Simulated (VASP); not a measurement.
# Ru4C in VASP: relaxation of the atoms with PBEsol

Aim: the relaxation of the atoms of Ru4C with PBEsol.

Program: VASP 6.6.1. These are calculated values, not measurements. Logs are shortened: lines on timing, memory, paths and dates and some standing lists are left out, and cuts for length are marked.

## (1) The cell of the first run

The cell holds a slab with vacuum, 5 atoms: a = 2.690 Å, b = 2.690 Å, c = 25.378 Å, α = 90.00°, β = 90.00°, γ = 120.00°.

## (2) Relaxation of the atoms, PBEsol

INCAR

```
  PREC = Accurate
  ENCUT = 520
  EDIFF = 1E-7
  ISMEAR = 0
  SIGMA = 0.1
  LREAL = False
  LASPH = True
  NELM = 120
  ALGO = Normal
  ISIF = 2
  LWAVE = False
  LCHARG = False
  LDIPOL = True
  IDIPOL = 3
  DIPOL = 0.5 0.5 0.498
  GGA = PS
  IBRION = 2
  NSW = 90
  EDIFFG = -0.03
  GGA_COMPAT = False
  NELMIN = 4
  NELMDL = -8
  KPAR = 4
```

KPOINTS

```
regular mesh
0
Gamma
  12 12 1
```

POSCAR

```
Ru4C
1.0
    2.6895239995      0.0000000000      0.0000000000
   -1.3447619997      2.3291961076      0.0000000000
    0.0000000000      0.0000000000     25.3778814273
Ru C
4 1
Selective dynamics
Direct
    0.6666666667      0.3333333333      0.3349373360  F F F
    0.3333333333      0.6666666667      0.4187095170  F F F
    0.6666666667      0.3333333333      0.5021381753  T T T
    0.3333333333      0.6666666667      0.5831114261  T T T
   -0.1666666667     -0.3333333333      0.6532512447  T T T
```

Potentials or basis: VASP PAW PBE potentials, release 64 (Ru_pv, C).

Command:

```console
cat potpaw_PBE.64/Ru_pv/POTCAR potpaw_PBE.64/C/POTCAR > POTCAR
mpirun -np 4 vasp_std > vasp.out
```

OUTCAR:

```text
PREC = Accurate
   ENCUT = 520
   EDIFF = 1E-7
   ISMEAR = 0
   LREAL = False
   LASPH = True
   NELM = 120
   ISIF = 2
   GGA = PS
   IBRION = 2
   NSW = 90
   EDIFFG = -0.03
   NELMIN = 4
   NELMDL = -8

 ion  position               nearest neighbor table
   1  0.667  0.333  0.335-   2 2.63   2 2.63   2 2.63
   2  0.333  0.667  0.419-   3 2.63   3 2.63   3 2.63   1 2.63   1 2.63   1 2.63
   3  0.667  0.333  0.502-   4 2.58   4 2.58   4 2.58   2 2.63   2 2.63   2 2.63
   4  0.333  0.667  0.583-   5 2.23   5 2.23   3 2.58   3 2.58   3 2.58
   5  0.833  0.667  0.653-   4 2.23   4 2.23

  LATTYP: Found a hexagonal cell.
 ALAT       =     2.6895239995
 C/A-ratio  =     9.4358263514

  Lattice vectors:

 A1 = (   2.6895239995,   0.0000000000,   0.0000000000)
 A2 = (  -1.3447619997,   2.3291961076,   0.0000000000)
 A3 = (   0.0000000000,   0.0000000000,  25.3778814273)

Analysis of symmetry for initial positions (statically):
=====================================================================
 Subroutine PRICEL returns:
 Original cell was already a primitive cell.

 Routine SETGRP: Setting up the symmetry group for a
 hexagonal supercell.

 Subroutine GETGRP returns: Found  2 space group operations
 (whereof  2 operations were pure point group operations)
 out of a pool of 24 trial point group operations.

The static configuration has the point symmetry C_1h.

Analysis of symmetry for dynamics (positions and initial velocities):
=====================================================================
 Subroutine PRICEL returns:
 Original cell was already a primitive cell.

 Routine SETGRP: Setting up the symmetry group for a
 hexagonal supercell.

 Subroutine GETGRP returns: Found  2 space group operations
 (whereof  2 operations were pure point group operations)
 out of a pool of 24 trial point group operations.

The dynamic configuration has the point symmetry C_1h.

Analysis of constrained symmetry for selective dynamics:
=====================================================================
 Subroutine PRICEL returns:
 Original cell was already a primitive cell.

 Routine SETGRP: Setting up the symmetry group for a
 hexagonal supercell.

 Subroutine GETGRP returns: Found  2 space group operations
 (whereof  2 operations were pure point group operations)
 out of a pool of 24 trial point group operations.

The constrained configuration has the point symmetry C_1h.
[... 132 lines left out ...]
   AEXX    =    0.0000 exact exchange contribution
   IVDW    =     0    specifies the selected vdW correction
   LEPSILON=     F    determine dielectric tensor
   LRPA    =     F    only Hartree local field effects (RPA)
 conjugate gradient relaxation of ions
 non-spin polarized calculation
 Gauss-broadening in eV      SIGMA  =   0.10
  energy-cutoff  :      520.00
  volume of cell :      158.98
 maximum number of plane-waves:      4335
   NGX =  9   NGY =  9   NGZ = 95

--------------------------------------- Ionic step        1  -------------------------------------------

 number of electron      60.0000003 magnetization

 Free energy of the ion-electron system (eV)
  ---------------------------------------------------
  ext. energy  EPLUGINS =         0.00000000
  ---------------------------------------------------
  free energy    TOTEN  =       -44.57359275 eV

  energy without entropy =      -44.55348220  energy(sigma->0) =      -44.56353747

------------------------ aborting loop because EDIFF is reached ----------------------------------------

  FORCE on cell =-STRESS in cart. coord.  units (eV):
  Direction    XX          YY          ZZ          XY          YZ          ZX
  --------------------------------------------------------------------------------------
  -------------------------------------------------------------------------------------
  Total       -2.9451922     -3.0204101     -4.3814589     -0.0000000      0.2040913      0.0000000
  in kB      -29.6816045    -30.4396499    -44.1562804     -0.0000000      2.0568291      0.0000000
  external PRESSURE =     -34.7591782 kB  Pullay stress =       0.0000000 kB
[... 98 lines left out ...]
  FREE ENERGIE OF THE ION-ELECTRON SYSTEM (eV)
  ---------------------------------------------------
  free  energy   TOTEN  =       -45.5719261747 eV

  energy  without entropy=      -45.5601126290  energy(sigma->0) =      -45.56601940

 dipolmoment           0.000000      0.000000     -0.000198 electrons x Angstroem

[... ionic steps 4 to 54 ...]

--------------------------------------- Ionic step       55  -------------------------------------------

 number of electron      60.0000008 magnetization

------------------------ aborting loop because EDIFF is reached ----------------------------------------
[... 73 lines left out ...]
--------------------------------------- Ionic step       57  -------------------------------------------

 number of electron      60.0000008 magnetization

 dipolmoment           0.000000      0.000000      0.016864 electrons x Angstroem

 Free energy of the ion-electron system (eV)
  ---------------------------------------------------
  ext. energy  EPLUGINS =         0.00000000
  ---------------------------------------------------
  free energy    TOTEN  =       -46.29031904 eV

  energy without entropy =      -46.27342711  energy(sigma->0) =      -46.28187308

 E-fermi :   1.3674     XC(G=0):  -6.0490

 val. band max:        1.3631177080   @ k =   0.2500   0.2500   0.0000
 cond. band min:       1.3897829144   @ k =   0.2500   0.0833   0.0000
 fundamental gap:      0.0266652064
 Fermi energy:         1.3673964968

 k-point     1 :       0.0000    0.0000    0.0000
  band No.  band energies     occupation
      1     -42.3680      2.00000
      2     -42.1636      2.00000
      3     -41.7894      2.00000
      4     -41.7889      2.00000
      5     -41.6075      2.00000
      6     -41.4769      2.00000
[... 925 lines left out ...]
     35       3.2199      0.00000
     36       3.5850      0.00000

 [... further k-points ...]

------------------------ aborting loop because EDIFF is reached ----------------------------------------

 vacuum level on the upper side and lower side of the slab       (xc-potential included)         0.142        -0.332

  FORCE on cell =-STRESS in cart. coord.  units (eV):
  Direction    XX          YY          ZZ          XY          YZ          ZX
  --------------------------------------------------------------------------------------
  -------------------------------------------------------------------------------------
  Total        2.5379236      2.5376383     -2.3615871      0.0000000     -0.0813844     -0.0000000
  in kB       25.5771575     25.5742830    -23.8000409      0.0000000     -0.8201913     -0.0000000
  external PRESSURE =       9.1171332 kB  Pullay stress =       0.0000000 kB
[... 20 lines left out ...]
  FREE ENERGIE OF THE ION-ELECTRON SYSTEM (eV)
  ---------------------------------------------------
  free  energy   TOTEN  =       -46.2903190444 eV

  energy  without entropy=      -46.2734271102  energy(sigma->0) =      -46.28187308

 reached required accuracy - stopping structural energy minimisation

 vacuum level on the upper side and lower side of the slab         6.955         6.469
```

It took 60 min on 4 MPI ranks of Intel Xeon Platinum 8259CL at 2.50GHz (Skylake/Cascade Lake), shared host; peak memory 0.41 GiB.

What came out:

```
Free energy               : -46.2903 eV
Energy gained by relaxing : 343.3 meV/atom
Ionic steps               : 57
Band gap on the k mesh    : zero (bands 30 and 31 overlap by 2.23 eV)
```

The path:
```
step  energy change (eV)  largest force on free atoms (eV/Å)  pressure (GPa)
   1              0.0000                              4.0243           -3.48
   3             -0.9983                              1.3301            0.77
   5             -1.0182                              1.1177           -0.20
   7             -1.0648                              0.8052            0.36
   9             -1.0970                              0.6513           -0.51
  11             -1.2118                              1.4394           -0.99
  13             -1.2510                              2.0935           -1.24
  15             -1.2618                              2.4667           -1.32
  17             -1.3047                              2.8815           -1.20
  19             -1.4162                              2.2307           -0.88
  21             -1.5465                              1.3904            1.95
  23             -1.5798                              0.5992            0.86
  25             -1.5987                              0.3873            0.67
  27             -1.6143                              0.4242            0.34
  29             -1.6366                              0.3521            0.75
  31             -1.6385                              0.4904            0.92
  33             -1.6545                              0.3362            0.58
  35             -1.6671                              0.2612            0.76
  37             -1.6711                              0.4807            0.95
  39             -1.6842                              0.4175            0.95
  41             -1.6961                              0.5619            1.07
  43             -1.7082                              0.2037            1.15
  45             -1.7116                              0.1409            1.13
  47             -1.7136                              0.0836            1.09
  49             -1.7153                              0.0474            1.06
  51             -1.7158                              0.0584            0.98
  53             -1.7164                              0.0704            0.89
  55             -1.7166                              0.0480            0.94
  57             -1.7167                              0.0289            0.91
```

Final structure:
```xyz
5
Lattice="2.6895 0.0000 0.0000 -1.3448 2.3292 0.0000 0.0000 0.0000 25.3779" Properties=species:S:1:pos:R:3 pbc="T T T"
Ru    1.3448    0.7764    8.5000
Ru    0.0000    1.5528   10.6260
Ru    1.3448    0.7786   12.7320
Ru    0.0000    1.5704   15.0075
C     1.3448    0.7948   16.1533
```

Caveat: the PAW data sets were made with another functional, which shifts forces and pressure a little.

The gap in the log of VASP goes by the Fermi energy; the results here count the filled bands.